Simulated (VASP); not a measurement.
# BRh4 in VASP: single point with PBEsol

Aim: the single point of BRh4 with PBEsol.

Everything below comes from runs of VASP 6.6.1. Logs are shortened: lines on timing, memory, paths and dates and some standing lists are left out, and cuts for length are marked.

## 1. The cell of the first run

The cell holds a slab with vacuum, 5 atoms: a = 2.673 Å, b = 2.673 Å, c = 24.670 Å, α = 90.00°, β = 90.00°, γ = 90.00°.

## 2. Single point, PBEsol

INCAR reads:

```
PREC = Accurate
ENCUT = 460
EDIFF = 1E-6
ISMEAR = 0
SIGMA = 0.1
LREAL = False
LASPH = True
NELM = 120
ALGO = Normal
ISIF = 2
LWAVE = False
LCHARG = False
LDIPOL = True
IDIPOL = 3
DIPOL = 0.5 0.5 0.497
GGA = PS
NBANDS = 44
GGA_COMPAT = False
NELMDL = -8
```

KPOINTS reads:

```
Automatic mesh
0
Gamma
  11 11 1
```

POSCAR reads:

```
BRh4
1.0
    2.6728587967      0.0000000000      0.0000000000
    0.0000000000      2.6728587967      0.0000000000
    0.0000000000      0.0000000000     24.6699897408
Rh B
4 1
Direct
    0.5000000000      0.5000000000      0.3445481773
    0.0000000000      0.0000000000      0.4211593393
    0.5000000000      0.5000000000      0.4969568516
    0.0000000000      0.0000000000      0.5745354963
    0.0000000000      0.0000000000      0.6495106724
```

Potentials or basis: VASP PAW PBE potentials, release 64 (Rh_sv_GW, B).

The run is started by

```console
cat potpaw_PBE.64/Rh_sv_GW/POTCAR potpaw_PBE.64/B/POTCAR > POTCAR
mpirun -np 1 vasp_std > vasp.out
```

OUTCAR:

```text
PREC = Accurate
   ENCUT = 460
   EDIFF = 1E-6
   ISMEAR = 0
   LREAL = False
   LASPH = True
   NELM = 120
   ISIF = 2
   GGA = PS
   NELMDL = -8

 ion  position               nearest neighbor table
   1  0.500  0.500  0.345-
   2  0.000  0.000  0.421-   3 2.66   3 2.66   3 2.66   3 2.66
   3  0.500  0.500  0.497-   2 2.66   2 2.66   2 2.66   2 2.66
   4  0.000  0.000  0.575-   5 1.85
   5  0.000  0.000  0.650-   4 1.85

  LATTYP: Found a simple tetragonal cell.
 ALAT       =     2.6728587967
 C/A-ratio  =     9.2298140745

  Lattice vectors:

 A1 = (   2.6728587967,   0.0000000000,   0.0000000000)
 A2 = (   0.0000000000,   2.6728587967,   0.0000000000)
 A3 = (   0.0000000000,   0.0000000000,  24.6699897408)

Analysis of symmetry for initial positions (statically):
=====================================================================
 Subroutine PRICEL returns:
 Original cell was already a primitive cell.

 Routine SETGRP: Setting up the symmetry group for a
 simple tetragonal supercell.

 Subroutine GETGRP returns: Found  8 space group operations
 (whereof  8 operations were pure point group operations)
 out of a pool of 16 trial point group operations.

The static configuration has the point symmetry C_4v.

Analysis of symmetry for dynamics (positions and initial velocities):
=====================================================================
 Subroutine PRICEL returns:
 Original cell was already a primitive cell.

 Routine SETGRP: Setting up the symmetry group for a
 simple tetragonal supercell.

 Subroutine GETGRP returns: Found  8 space group operations
 (whereof  8 operations were pure point group operations)
 out of a pool of 16 trial point group operations.

The dynamic configuration has the point symmetry C_4v.

 Subroutine INISYM returns: Found  8 space group operations
 (whereof  8 operations are pure point group operations),
 and found     1 'primitive' translations

----------------------------------------------------------------------------------------

                                     Primitive cell

  volume of cell :     176.2467

  direct lattice vectors                    reciprocal lattice vectors
     2.672858797  0.000000000  0.000000000     0.374131249  0.000000000  0.000000000
     0.000000000  2.672858797  0.000000000     0.000000000  0.374131249  0.000000000
     0.000000000  0.000000000 24.669989741     0.000000000  0.000000000  0.040535080

  length of vectors
[... 93 lines left out ...]
   TEBEG  =    0.0;   TEEND  =   0.0 temperature during run
   PSTRESS=    0.0 pullay stress
   NELECT =      71.0000    total number of electrons
   NUPDOWN=      -1.0000    fix difference up-down
   EMIN   =  10.00;   EMAX   =-10.00  energy-range for DOS
   EFERMI =   0.00;   METHOD = LEGACY
   ISMEAR =     0;   SIGMA  =   0.10  broadening in eV -4-tet -1-fermi 0-gaus
   EFERMI_NEDOS =   21; number of points for ismear=-14 and -15
   IALGO  =     38    algorithm
   IMIX   =      4    mixing-type and parameters
     AMIX     =   0.40;   BMIX     =  1.00
     AMIX_MAG =   1.60;   BMIX_MAG =  1.00
  volume/ion in A,a.u.               =      35.25       237.87
  Fermi-wavevector in a.u.,A,eV,Ry     =   1.209077  2.284824 19.889909  1.461867
  Thomas-Fermi vector in A             =   2.344665
   LORBIT       =      0    0 simple, 1 ext, 2 COOP (PROOUT), +10 PAW based schemes
   GGA     = PS    functional components
   LHFCALC =     F    Hartree Fock is set to
   AEXX    =    0.0000 exact exchange contribution
   IVDW    =     0    specifies the selected vdW correction
   LEPSILON=     F    determine dielectric tensor
   LRPA    =     F    only Hartree local field effects (RPA)
 non-spin polarized calculation
 Gauss-broadening in eV      SIGMA  =   0.10
  energy-cutoff  :      460.00
  volume of cell :      176.25
 maximum number of plane-waves:      4011
 NGX is ok and might be reduce to    20
   NGX =  9   NGY =  9   NGZ = 87

 dipolmoment           0.000000      0.000000     -0.167297 electrons x Angstroem

 number of electron      70.9999985 magnetization

 dipolmoment           0.000000      0.000000      0.030599 electrons x Angstroem

 Free energy of the ion-electron system (eV)
  ---------------------------------------------------
  ext. energy  EPLUGINS =         0.00000000
  ---------------------------------------------------
  free energy    TOTEN  =       -31.82398828 eV

  energy without entropy =      -31.79313853  energy(sigma->0) =      -31.80856341

 E-fermi :   0.0911     XC(G=0):  -5.8864

 val. band max:        0.0804998885   @ k =   0.0909   0.0000   0.0000
 cond. band min:       0.1069999127   @ k =   0.0909   0.0000   0.0000
 fundamental gap:      0.0265000242
 Fermi energy:         0.0910521994

 k-point     1 :       0.0000    0.0000    0.0000
  band No.  band energies     occupation
      1     -78.7778      2.00000
      2     -78.6472      2.00000
      3     -78.3633      2.00000
      4     -77.9917      2.00000
      5     -46.8724      2.00000
      6     -46.5991      2.00000
[... 976 lines left out ...]
     43       7.2778      0.00000
     44       8.0868      0.00000

------------------------ aborting loop because EDIFF is reached ----------------------------------------

 vacuum level on the upper side and lower side of the slab       (xc-potential included)         0.371        -0.387

  FORCE on cell =-STRESS in cart. coord.  units (eV):
  Direction    XX          YY          ZZ          XY          YZ          ZX
  --------------------------------------------------------------------------------------
  -------------------------------------------------------------------------------------
  Total       -4.1386926     -4.1386926     -2.1158495      0.0000000      0.0000000      0.0000000
  in kB      -37.6229422    -37.6229422    -19.2342099      0.0000000      0.0000000      0.0000000
  external PRESSURE =     -31.4933648 kB  Pullay stress =       0.0000000 kB

 VOLUME and BASIS-vectors are now :
 -----------------------------------------------------------------------------
  energy-cutoff  :      460.00
  volume of cell :      176.25
      direct lattice vectors                 reciprocal lattice vectors
     2.672858797  0.000000000  0.000000000     0.374131249  0.000000000  0.000000000
     0.000000000  2.672858797  0.000000000     0.000000000  0.374131249  0.000000000
     0.000000000  0.000000000 24.669989741     0.000000000  0.000000000  0.040535080

 POSITION                                       TOTAL-FORCE (eV/Angst)
 -----------------------------------------------------------------------------------
      1.33643      1.33643      8.50000         0.000000      0.000000      0.613655
      0.00000      0.00000     10.39000         0.000000      0.000000     -0.607025
      1.33643      1.33643     12.25992        -0.000000      0.000000      0.001468
      0.00000      0.00000     14.17378        -0.000000      0.000000     -0.056507
      0.00000      0.00000     16.02342        -0.000000      0.000000      0.048409
 -----------------------------------------------------------------------------------
    total drift:                               -0.000000      0.000000      0.007912

  FREE ENERGIE OF THE ION-ELECTRON SYSTEM (eV)
  ---------------------------------------------------
  free  energy   TOTEN  =       -31.8239882831 eV

  energy  without entropy=      -31.7931385306  energy(sigma->0) =      -31.80856341

 vacuum level on the upper side and lower side of the slab         5.976         5.216
```

OSZICAR:

```text
N       E                     dE             d eps       ncg     rms          rms(c)
DAV:   1     0.996614499708E+03    0.99661E+03   -0.42154E+04  2400   0.146E+03
DAV:   2     0.675776215676E+02   -0.92904E+03   -0.88550E+03  2348   0.928E+02
DAV:   3    -0.345035888935E+02   -0.10208E+03   -0.98742E+02  3016   0.242E+02
[... 13 lines left out ...]
DAV:  94    -0.318239437676E+02    0.10823E-03   -0.28099E-04  3056   0.111E-01    0.899E-02
DAV:  95    -0.318239147556E+02    0.29012E-04   -0.85153E-05  3144   0.810E-02    0.340E-02
DAV:  96    -0.318239766187E+02   -0.61863E-04   -0.29062E-05  2628   0.382E-02    0.331E-02
DAV:  97    -0.318239883339E+02   -0.11715E-04   -0.21372E-06  1632   0.142E-02    0.276E-02
DAV:  98    -0.318239882831E+02    0.50772E-07   -0.32453E-06  1288   0.137E-02
   1 F= -.31823988E+02 E0= -.31808563E+02  d E =-.308498E-01
```

Wall time 11 min (1 thread of Intel Xeon 6975P-C (Granite Rapids), shared host); peak memory 0.31 GiB.

What came out:

```yaml
Free_energy: -31.8240 eV
Largest_force: 0.614 eV/Å
Band_gap_on_the_k_mesh: zero (an odd number of electrons rules out a gap without spin polarisation)
```

Forces on the atoms (eV/Å):
```
Rh   0.000  0.000  0.614
Rh   0.000  0.000 -0.607
Rh   0.000  0.000  0.001
Rh   0.000  0.000 -0.057
B    0.000  0.000  0.048
```

Caveat: the PAW data sets were made with another functional, which shifts forces and pressure a little.

The gap in the log of VASP goes by the Fermi energy; the results here count the filled bands.